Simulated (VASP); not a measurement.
# LaNi2As2: structure and properties in VASP, part 3 of 15

Aim: relax LaNi2As2 with PBEsol + U, compute its properties on that cell and hold them against experiment. The start is a computed cell from the Materials Project.

VASP 6.6.1, plane waves and PAW; the level of theory is named at each step.

Still holding for the runs below: A U on the itinerant d states of such a compound is hard to justify; it moves the bands at the Fermi level.

So far. Step 2 (Magnetic start: ferromagnetic): The moments fall under 0.1 μB, and the mesh shows no gap. Step 3 (Magnetic start: antiferromagnetic within the cell): The energy lies +0.0 meV an atom from the first pattern, and both runs end without moments, so a difference comes from cell, mesh or thresholds alone. The moments fall under 0.1 μB, and the mesh shows no gap.

### Step 4. Magnetic start: antiferromagnetic, q = (0, 0, 1/2)

Level of this step: PBEsol, DFT+U (Ni d 4 eV), spin-polarised from an antiferromagnetic start; plane waves and PAW (La, Ni, As) (VASP).

System of this step: LaNi2As2. It takes space group I4/mmm (No. 139, tetragonal). The conventional cell has a = 4.111 Å, b = 4.111 Å, c = 10.036 Å, α = 90.00°, β = 90.00°, γ = 90.00°. La has 10 As at 3.22 to 3.63 Å and 8 Ni at 3.24 Å nearest. Ni has 4 As at 2.34 Å and 4 Ni at 2.91 Å and 4 La at 3.24 Å nearest. As has 4 Ni at 2.34 Å and 5 As at 2.77 to 3.67 Å and 5 La at 3.22 to 3.63 Å nearest. Farther neighbours are not listed.

Next, a pattern with opposite moments, which needs a doubled cell; q is given in the reciprocal vectors of the primitive cell.

The input, INCAR:

```
SYSTEM = LaNi2As2
PREC = Accurate
ENCUT = 400
EDIFF = 1E-06
NELM = 150
ISMEAR = 1
SIGMA = 0.2
LREAL = .FALSE.
ALGO = Normal
GGA = PS
NBANDS = 56
ISPIN = 2
MAGMOM = 0 0 1 -1 1 -1 0 0 0 0
LDAU = .TRUE.
LDAUTYPE = 2
LDAUL = -1 2 -1
LDAUU = 0 4 0
LDAUJ = 0 0 0
LDAUPRINT = 1
LASPH = .TRUE.
LMAXMIX = 6
AMIX = 0.2
BMIX = 1E-04
AMIX_MAG = 0.8
BMIX_MAG = 1E-04
LORBIT = 11
LWAVE = .FALSE.
LCHARG = .FALSE.
KPAR = 8
ISIF = 2
```

The input, POSCAR:

```
LaNi2As2
1.0
   -2.0553376152      2.0553376152      5.0182108307
    2.0553376152     -2.0553376152      5.0182108307
    4.1106752304      4.1106752304    -10.0364216614
La Ni As
2 4 4
Direct
    0.0000000000      0.0000000000      0.0000000000
    0.0000000000      0.0000000000      0.5000000000
    0.2500000000      0.7500000000      0.2500000000
    0.2500000000      0.7500000000      0.7500000000
    0.7500000000      0.2500000000      0.2500000000
    0.7500000000      0.2500000000      0.7500000000
    0.6381608600      0.6381608600      0.0000000000
    0.6381608600      0.6381608600      0.5000000000
    0.3618391400      0.3618391400      0.0000000000
    0.3618391400      0.3618391400      0.5000000000
```

The input, KPOINTS:

```
Automatic mesh
0
Gamma
6 6 6
0 0 0
```

Potentials, in the order of the species: La, Ni and As (PBE family, release 64).

Started as:

```bash
$ mpirun -np 8 vasp_std
```

The log of the run:

```text
[banner, memory and clock lines left out]
running    8 mpi-ranks, on    1 nodes
 distrk:  each k-point on    1 cores,    8 groups
 distr:  one band on    1 cores,    1 groups

 POSCAR found type information on POSCAR LaNiAs
 POSCAR found :  3 types and      10 ions
 [... a notice as in an earlier step ...]

 [... a notice as in an earlier step ...]

 LDA part: xc-table for (Slater+PW92), standard interpolation
 POSCAR, INCAR and KPOINTS ok, starting setup
 FFT: planning ... GRIDC
 FFT: planning ... GRID_SOFT
 FFT: planning ... GRID
 WAVECAR not read
 entering main loop
       N       E                     dE             d eps       ncg     rms          rms(c)
DAV:   1     0.682226172850E+03    0.68223E+03   -0.25986E+04 11688   0.169E+03
DAV:   2     0.817646116417E+02   -0.60046E+03   -0.55201E+03 12640   0.345E+02
DAV:   3    -0.401822018247E+02   -0.12195E+03   -0.11073E+03 12648   0.174E+02
DAV:   4    -0.560582610376E+02   -0.15876E+02   -0.15172E+02 21256   0.590E+01
DAV:   5    -0.572288971538E+02   -0.11706E+01   -0.11525E+01 20944   0.187E+01    0.215E+01
DAV:   6    -0.567040897842E+02    0.52481E+00   -0.48689E+01 20216   0.622E+01    0.170E+01
DAV:   7    -0.549176736553E+02    0.17864E+01   -0.93751E+00 16696   0.361E+01    0.914E+00
DAV:   8    -0.553427433690E+02   -0.42507E+00   -0.79501E+00 20560   0.207E+01    0.708E+00
DAV:   9    -0.551313352716E+02    0.21141E+00   -0.20422E+00 21896   0.116E+01    0.320E+00
DAV:  10    -0.550483634206E+02    0.82972E-01   -0.64812E-01 19608   0.733E+00    0.179E+00
DAV:  11    -0.550669167831E+02   -0.18553E-01   -0.13896E-01 18816   0.292E+00    0.163E+00
DAV:  12    -0.550709717929E+02   -0.40550E-02   -0.24971E-02 19984   0.102E+00    0.684E-01
DAV:  13    -0.550724541623E+02   -0.14824E-02   -0.18827E-02 22280   0.183E+00    0.277E-01
DAV:  14    -0.550738104239E+02   -0.13563E-02   -0.10531E-02 20976   0.772E-01    0.146E-01
DAV:  15    -0.550742552726E+02   -0.44485E-03   -0.24199E-03 19936   0.330E-01    0.823E-02
DAV:  16    -0.550743532154E+02   -0.97943E-04   -0.56043E-04 22600   0.215E-01    0.763E-02
DAV:  17    -0.550744015706E+02   -0.48355E-04   -0.19077E-04 21032   0.121E-01    0.594E-02
DAV:  18    -0.550744407290E+02   -0.39158E-04   -0.18242E-04 21160   0.111E-01    0.203E-02
DAV:  19    -0.550744414739E+02   -0.74498E-06   -0.50847E-05 22752   0.786E-02    0.154E-02
DAV:  20    -0.550744452521E+02   -0.37782E-05   -0.26027E-05 20408   0.295E-02    0.114E-02
DAV:  21    -0.550744456107E+02   -0.35861E-06   -0.11155E-05 19168   0.497E-02    0.102E-02
DAV:  22    -0.550744459257E+02   -0.31496E-06   -0.42095E-06 14816   0.247E-02
   1 F= -.55074446E+02 E0= -.55075180E+02  d E =0.220299E-02  mag=    -0.0000
```

The job ended after 5.5 min (8 MPI ranks of Intel Xeon Platinum 8259CL at 2.50GHz (Skylake/Cascade Lake), shared host; peak memory 6.6 GiB).

OUTCAR, selected parts (step 4):

```text
  LATTYP: Found a base centered orthorhombic cell.
 ALAT       =     5.8133726613
 B/A-ratio  =     1.7264370007
 C/A-ratio  =     1.0000000000

 Subroutine GETGRP returns: Found  8 space group operations
 (whereof  8 operations were pure point group operations)

The static configuration has the point symmetry D_2h.

 Found     52 irreducible k-points:

   k-points           NKPTS =     52   k-points in BZ     NKDIM =     52   number of bands    NBANDS=     56

   dimension x,y,z NGX =    40 NGY =   40 NGZ =   80
   dimension x,y,z NGXF=    80 NGYF=   80 NGZF=  160

   ENCUT  =  400.0 eV  29.40 Ry    5.42 a.u.   9.46  9.46 18.91*2*pi/ulx,y,z

   NELECT =      82.0000    total number of electrons

atom =   3  type =  2  l = 2

 onsite density matrix

spin component  1

  0.9215  0.0000 -0.0002  0.0000  0.0000
  0.0000  0.8629 -0.0000 -0.0003  0.0000
 -0.0002 -0.0000  0.8767  0.0000  0.0000
  0.0000 -0.0003  0.0000  0.8629 -0.0000
  0.0000  0.0000  0.0000 -0.0000  0.8428

spin component  2

 occupancies and eigenvectors

  o =  0.8428  v = -0.0000 -0.0000 -0.0000 -0.0000  1.0000  0.0000  0.0000  0.0000  0.0000  0.0000      0.0000  0.0000  0.0000  0.0000  0.0000  0.0000  0.0000  0.0000  0.0000  0.0000
  o =  0.8428  v =  0.0000  0.0000  0.0000  0.0000  0.0000  0.0000  0.0000 -0.0000 -0.0000 -1.0000      0.0000  0.0000  0.0000  0.0000  0.0000  0.0000  0.0000  0.0000  0.0000  0.0000
  o =  0.8626  v =  0.0000  0.7071  0.0000  0.7071  0.0000  0.0000  0.0000  0.0000  0.0000  0.0000      0.0000  0.0000  0.0000  0.0000  0.0000  0.0000  0.0000  0.0000  0.0000  0.0000
  o =  0.8626  v =  0.0000  0.0000  0.0000  0.0000  0.0000  0.0000 -0.7071 -0.0000 -0.7071  0.0000      0.0000  0.0000  0.0000  0.0000  0.0000  0.0000  0.0000  0.0000  0.0000  0.0000
  o =  0.8632  v = -0.0000 -0.7071 -0.0000  0.7071  0.0000  0.0000  0.0000  0.0000  0.0000  0.0000      0.0000  0.0000  0.0000  0.0000  0.0000  0.0000  0.0000  0.0000  0.0000  0.0000
  o =  0.8632  v =  0.0000  0.0000  0.0000  0.0000  0.0000  0.0000 -0.7071 -0.0000  0.7071 -0.0000      0.0000  0.0000  0.0000  0.0000  0.0000  0.0000  0.0000  0.0000  0.0000  0.0000
  o =  0.8767  v = -0.0052  0.0000 -1.0000 -0.0000 -0.0000  0.0000  0.0000  0.0000  0.0000  0.0000      0.0000  0.0000  0.0000  0.0000  0.0000  0.0000  0.0000  0.0000  0.0000  0.0000
  o =  0.8767  v =  0.0000  0.0000  0.0000  0.0000  0.0000 -0.0052  0.0000 -1.0000  0.0000  0.0000      0.0000  0.0000  0.0000  0.0000  0.0000  0.0000  0.0000  0.0000  0.0000  0.0000
  o =  0.9215  v = -1.0000 -0.0000  0.0052 -0.0000 -0.0000  0.0000  0.0000  0.0000  0.0000  0.0000      0.0000  0.0000  0.0000  0.0000  0.0000  0.0000  0.0000  0.0000  0.0000  0.0000
  o =  0.9215  v =  0.0000  0.0000  0.0000  0.0000  0.0000 -1.0000 -0.0000  0.0052 -0.0000 -0.0000      0.0000  0.0000  0.0000  0.0000  0.0000  0.0000  0.0000  0.0000  0.0000  0.0000

atom =   4  type =  2  l = 2

 onsite density matrix

spin component  1

  0.9215  0.0000 -0.0002  0.0000  0.0000
  0.0000  0.8629 -0.0000 -0.0003  0.0000
 -0.0002 -0.0000  0.8767 -0.0000 -0.0000
  0.0000 -0.0003 -0.0000  0.8629 -0.0000
  0.0000  0.0000 -0.0000 -0.0000  0.8428

spin component  2

 occupancies and eigenvectors

  o =  0.8428  v =  0.0000  0.0000  0.0000  0.0000  0.0000 -0.0000  0.0000 -0.0000  0.0000 -1.0000      0.0000  0.0000  0.0000  0.0000  0.0000  0.0000  0.0000  0.0000  0.0000  0.0000
  o =  0.8428  v = -0.0000  0.0000 -0.0000  0.0000 -1.0000  0.0000  0.0000  0.0000  0.0000  0.0000      0.0000  0.0000  0.0000  0.0000  0.0000  0.0000  0.0000  0.0000  0.0000  0.0000
  o =  0.8626  v =  0.0000  0.0000  0.0000  0.0000  0.0000 -0.0000  0.7071 -0.0000  0.7071  0.0000      0.0000  0.0000  0.0000  0.0000  0.0000  0.0000  0.0000  0.0000  0.0000  0.0000
  o =  0.8626  v = -0.0000 -0.7071 -0.0000 -0.7071 -0.0000  0.0000  0.0000  0.0000  0.0000  0.0000      0.0000  0.0000  0.0000  0.0000  0.0000  0.0000  0.0000  0.0000  0.0000  0.0000
  o =  0.8632  v =  0.0000  0.0000  0.0000  0.0000  0.0000  0.0000 -0.7071  0.0000  0.7071 -0.0000      0.0000  0.0000  0.0000  0.0000  0.0000  0.0000  0.0000  0.0000  0.0000  0.0000
  o =  0.8632  v = -0.0000 -0.7071 -0.0000  0.7071  0.0000  0.0000  0.0000  0.0000  0.0000  0.0000      0.0000  0.0000  0.0000  0.0000  0.0000  0.0000  0.0000  0.0000  0.0000  0.0000
  o =  0.8767  v =  0.0000  0.0000  0.0000  0.0000  0.0000 -0.0052 -0.0000 -1.0000 -0.0000  0.0000      0.0000  0.0000  0.0000  0.0000  0.0000  0.0000  0.0000  0.0000  0.0000  0.0000
  o =  0.8767  v = -0.0052  0.0000 -1.0000 -0.0000  0.0000  0.0000  0.0000  0.0000  0.0000  0.0000      0.0000  0.0000  0.0000  0.0000  0.0000  0.0000  0.0000  0.0000  0.0000  0.0000
  o =  0.9215  v =  0.0000  0.0000  0.0000  0.0000  0.0000 -1.0000 -0.0000  0.0052 -0.0000 -0.0000      0.0000  0.0000  0.0000  0.0000  0.0000  0.0000  0.0000  0.0000  0.0000  0.0000
  o =  0.9215  v = -1.0000 -0.0000  0.0052 -0.0000 -0.0000  0.0000  0.0000  0.0000  0.0000  0.0000      0.0000  0.0000  0.0000  0.0000  0.0000  0.0000  0.0000  0.0000  0.0000  0.0000

atom =   5  type =  2  l = 2

 onsite density matrix

spin component  1

  0.9215  0.0000 -0.0002  0.0000 -0.0000
  0.0000  0.8629 -0.0000 -0.0003  0.0000
 -0.0002 -0.0000  0.8767  0.0000 -0.0000
  0.0000 -0.0003  0.0000  0.8629 -0.0000
 -0.0000  0.0000 -0.0000 -0.0000  0.8428

spin component  2

 occupancies and eigenvectors

[...]
o =  0.8632  v =  0.0000  0.0000  0.0000  0.0000  0.0000  0.0000 -0.7071  0.0000  0.7071  0.0000      0.0000  0.0000  0.0000  0.0000  0.0000  0.0000  0.0000  0.0000  0.0000  0.0000
  o =  0.8632  v =  0.0000 -0.7071  0.0000  0.7071  0.0000  0.0000  0.0000  0.0000  0.0000  0.0000      0.0000  0.0000  0.0000  0.0000  0.0000  0.0000  0.0000  0.0000  0.0000  0.0000
  o =  0.8767  v =  0.0000  0.0000  0.0000  0.0000  0.0000 -0.0052  0.0000 -1.0000  0.0000 -0.0000      0.0000  0.0000  0.0000  0.0000  0.0000  0.0000  0.0000  0.0000  0.0000  0.0000
  o =  0.8767  v = -0.0052  0.0000 -1.0000  0.0000 -0.0000  0.0000  0.0000  0.0000  0.0000  0.0000      0.0000  0.0000  0.0000  0.0000  0.0000  0.0000  0.0000  0.0000  0.0000  0.0000
  o =  0.9215  v =  0.0000  0.0000  0.0000  0.0000  0.0000 -1.0000 -0.0000  0.0052 -0.0000  0.0000      0.0000  0.0000  0.0000  0.0000  0.0000  0.0000  0.0000  0.0000  0.0000  0.0000
  o =  0.9215  v = -1.0000 -0.0000  0.0052 -0.0000  0.0000  0.0000  0.0000  0.0000  0.0000  0.0000      0.0000  0.0000  0.0000  0.0000  0.0000  0.0000  0.0000  0.0000  0.0000  0.0000

 E-fermi :   8.7747

 spin component 1
 k-point     1 :       0.0000    0.0000    0.0000
  band No.  band energies     occupation
    ...
     37       7.3476      1.00000
     38       7.5693      1.00000
     39       7.6269      1.00000
     40       7.6278      1.00000
     41       7.9991      1.00000
     42       8.9494     -0.00655
     43       9.3518     -0.00017
     44       9.3521     -0.00017
     45      10.4975     -0.00000
     46      10.9072     -0.00000
    ...

 k-point     2 :       0.1667    0.0000   -0.0000
  band No.  band energies     occupation
    ...
     37       7.5718      1.00000
     38       7.6534      1.00000
     39       7.7256      1.00000
     40       7.7757      1.00000
     41       7.9318      1.00000
     42       8.9973     -0.03324
     43       9.2406     -0.00239
     44       9.5021     -0.00000
     45      10.7860     -0.00000
     46      10.8242     -0.00000
    ...

 k-point     3 :       0.3333   -0.0000    0.0000
  band No.  band energies     occupation
    ...
     37       7.9379      1.00000
     38       8.0208      1.00000
     39       8.0871      1.00001
     40       8.2502      1.00066
     41       8.3924      1.01054
     42       8.9060      0.05623
     43       9.4000     -0.00005
     44      10.2947     -0.00000
     45      10.3552     -0.00000
     46      10.8946     -0.00000
    ...

 k-point     4 :       0.5000   -0.0000    0.0000
  band No.  band energies     occupation
    ...
     34       6.6408      1.00000
     35       6.9834      1.00000
     36       6.9834      1.00000
     37       7.9967      1.00000
     38       7.9967      1.00000
     39       8.9744     -0.02498
     40       8.9744     -0.02498
     41       9.1272     -0.01591
     42       9.1272     -0.01591
     43       9.3604     -0.00014
    ...

  Total       -4.1642054     -4.1642054     -5.0943607     -0.0454680      0.0000000      0.0000000
  in kB      -39.3402845    -39.3402845    -48.1276924     -0.4295473      0.0000000      0.0000000
  external PRESSURE =     -42.2694205 kB  Pullay stress =       0.0000000 kB

  energy-cutoff  :      400.00
  volume of cell :      169.59
      direct lattice vectors                 reciprocal lattice vectors
    -2.055337615  2.055337615  5.018210831     0.000000000  0.243269036  0.099637105
     2.055337615 -2.055337615  5.018210831     0.243269036  0.000000000  0.099637105
     4.110675230  4.110675230-10.036421661     0.121634518  0.121634518  0.000000000

 POSITION                                       TOTAL-FORCE (eV/Angst)
 -----------------------------------------------------------------------------------
      0.00000      0.00000      0.00000         0.000000      0.000000     -0.000000
      2.05534      2.05534     -5.01821         0.000000      0.000000     -0.000000
      2.05534      0.00000      2.50911         0.000000      0.000000     -0.000000
      4.11068      2.05534     -2.50911         0.000000      0.000000     -0.000000
      0.00000      2.05534      2.50911         0.000000      0.000000     -0.000000
      2.05534      4.11068     -2.50911         0.000000      0.000000     -0.000000
      0.00000      0.00000      6.40485         0.000000      0.000000     -0.014833
      2.05534      2.05534      1.38664         0.000000      0.000000     -0.014833
      0.00000      0.00000      3.63157        -0.000000     -0.000000      0.014833
      2.05534      2.05534     -1.38664        -0.000000     -0.000000      0.014833
 -----------------------------------------------------------------------------------
    total drift:                                0.000000     -0.000000      0.000000

  FREE ENERGIE OF THE ION-ELECTRON SYSTEM (eV)
  ---------------------------------------------------
  free  energy   TOTEN  =       -55.0744459257 eV

  energy  without entropy=      -55.0766489119  energy(sigma->0) =      -55.07518025

 total charge
# of ion       s       p       d       f       tot
--------------------------------------------------
    1        2.023   5.633   0.749   0.143   8.549
    2        2.023   5.633   0.749   0.143   8.549
    3        0.430   0.480   8.699   0.000   9.609
    4        0.430   0.480   8.699   0.000   9.609
    5        0.430   0.480   8.699   0.000   9.609
    6        0.430   0.480   8.699   0.000   9.609
    7        1.207   1.518   0.082   0.000   2.808
    8        1.207   1.518   0.082   0.000   2.808
    9        1.207   1.518   0.082   0.000   2.808
   10        1.207   1.518   0.082   0.000   2.808
--------------------------------------------------
tot         10.597  19.259  36.621   0.287  66.763

 magnetization (x)
# of ion       s       p       d       f       tot
--------------------------------------------------
    1        0.000   0.000   0.000   0.000   0.000
    2        0.000   0.000   0.000   0.000   0.000
    3       -0.000  -0.000  -0.000   0.000  -0.000
    4        0.000   0.000   0.000   0.000   0.000
    5       -0.000  -0.000  -0.000   0.000  -0.000
    6        0.000   0.000   0.000   0.000   0.000
    7        0.000   0.000   0.000   0.000   0.000
    8        0.000   0.000   0.000   0.000   0.000
    9        0.000   0.000   0.000   0.000   0.000
   10        0.000   0.000   0.000   0.000   0.000
--------------------------------------------------
tot          0.000   0.000   0.000   0.000   0.000

[... 6 further parts left out ...]
```

This step gave:

```
SCF cycles              : 22
electrons               : 82
bands                   : 56
irreducible k-points    : 52
symmetry operations     : 8
free energy (TOTEN)     : -55.0744 eV
energy at zero smearing : -55.0752 eV
Fermi energy            : 8.775 eV
pressure                : -4.227 GPa
```

The spin moment in the PAW sphere vanishes on all atoms.

The energy lies -0.4 meV an atom from the first pattern, and both runs end without moments, so a difference comes from cell, mesh or thresholds alone. The moments fall under 0.1 μB, and the mesh shows no gap.

(Part 3 of 15 ends here.)

[Lines on the potential files, build, host, timing and source positions are cut from VASP's logs without a mark.]

[Logs are printed without paths, hosts, clocks, repeated set-up lines and the standing remarks that a program may print on its own settings, such as how far it seeks lower states.]

[Hosts, paths, dates, database ids (printed as entryN), source tags and the programs' standing remarks are cut or masked in the printed files.]

[A measured line is paired with the nearest computed mode of its activity, which favours agreement.]

[In band tables of VASP the shares of atoms and orbitals are scaled to a sum of 1 inside the atoms' spheres.]
